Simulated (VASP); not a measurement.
# Co: energy at fixed spin moment

Co, P-3m1 (no. 164), 2 atoms in the cell. PBE, fixed spin moment; PAW potentials Co (PBE set).

The cell is changed on purpose: volume scaled by 1.03.

Volume against the source cell: 1.03.

## Input

INCAR.step1:
```
ALGO     = Normal         # electronic algorithm
EDIFF    = 1E-7           # SCF threshold, eV
ENCUT    = 450            # plane-wave cutoff, eV
GGA      = PE             # functional
ISIF     = 2              # what is computed and relaxed
ISMEAR   = 1              # smearing method
ISPIN    = 2              # spin polarisation
LASPH    = True           # aspherical terms in the spheres
LCHARG   = False          # write CHGCAR
LMAXMIX  = 4              # l up to which the mixer works
LORBIT   = 11             # projections on sites
LREAL    = False          # projectors in reciprocal space
LWAVE    = False          # write WAVECAR
MAGMOM   = 0 0            # initial moments
NELM     = 200            # most SCF steps
NUPDOWN  = 0.0            # fixed moment
PREC     = Accurate       # precision mode
SIGMA    = 0.1            # smearing width, eV
```

INCAR.step2, as INCAR.step1 but for:
```
- MAGMOM = 0 0
- NUPDOWN = 0.0
+ MAGMOM = 0.325 0.325
+ NUPDOWN = 0.65
```

INCAR.step3 to INCAR.step9 change the same tags: MAGMOM = 0.65 0.65, 0.975 0.975, 1.3 1.3, 1.625 1.625, 1.95 1.95, 2.275 2.275, 2.6 2.6; NUPDOWN = 1.3, 1.95, 2.6, 3.25, 3.9, 4.55, 5.2.

INCAR.step10, as INCAR.step9 but for:
```
- NUPDOWN = 5.2
```

KPOINTS:
```
k-points
0
Gamma
  19 19 10
```

POSCAR:
```
Co
1.0
    2.5119938505      0.0000000000      0.0000000000
   -1.2559969253      2.1754504887      0.0000000000
    0.0000000000      0.0000000000      4.1035227091
Co
2
Direct
    0.3333333333      0.6666666667      0.7401390000
    0.6666666667      0.3333333333      0.2598610000
```

Commands (each step's output is kept before the next begins):
```
cat potpaw_PBE.64/Co/POTCAR > POTCAR
cp INCAR.step1 INCAR
mpirun -np 4 vasp_std > vasp.out
rm WAVECAR CHG
cp INCAR.step2 INCAR
mpirun -np 4 vasp_std > vasp.out
rm WAVECAR CHG
cp INCAR.step3 INCAR
mpirun -np 4 vasp_std > vasp.out
rm WAVECAR CHG
cp INCAR.step4 INCAR
mpirun -np 4 vasp_std > vasp.out
rm WAVECAR CHG
cp INCAR.step5 INCAR
mpirun -np 4 vasp_std > vasp.out
rm WAVECAR CHG
cp INCAR.step6 INCAR
mpirun -np 4 vasp_std > vasp.out
rm WAVECAR CHG
cp INCAR.step7 INCAR
mpirun -np 4 vasp_std > vasp.out
rm WAVECAR CHG
cp INCAR.step8 INCAR
mpirun -np 4 vasp_std > vasp.out
rm WAVECAR CHG
cp INCAR.step9 INCAR
mpirun -np 4 vasp_std > vasp.out
rm WAVECAR CHG
cp INCAR.step10 INCAR
mpirun -np 4 vasp_std > vasp.out
```

## Result

- Moment at the minimum, by a parabola through the lowest point and its neighbours (muB per cell): 3.21
- Energy there by the same parabola, against the smallest moment (meV/atom): -266.0
- Moment left free (muB per cell): 3.29

Energy at fixed total moment:

| Moment (muB per cell) | Energy (meV/atom) | Pressure (GPa) |
|---|---|---|
| 0.00 | 0.0 | -17.0 |
| 0.65 | -15.0 | -16.7 |
| 1.30 | -56.8 | -15.5 |
| 1.95 | -119.9 | -13.4 |
| 2.60 | -200.4 | -10.5 |
| 3.25 | -265.7 | -6.4 |
| 3.90 | -183.0 | -0.4 |
| 4.55 | 95.2 | 7.5 |
| 5.20 | 588.7 | 17.8 |

VASP 6.6.1 took 307 s on 4 cores (Intel Xeon 6975P-C (Granite Rapids)), a shared host.
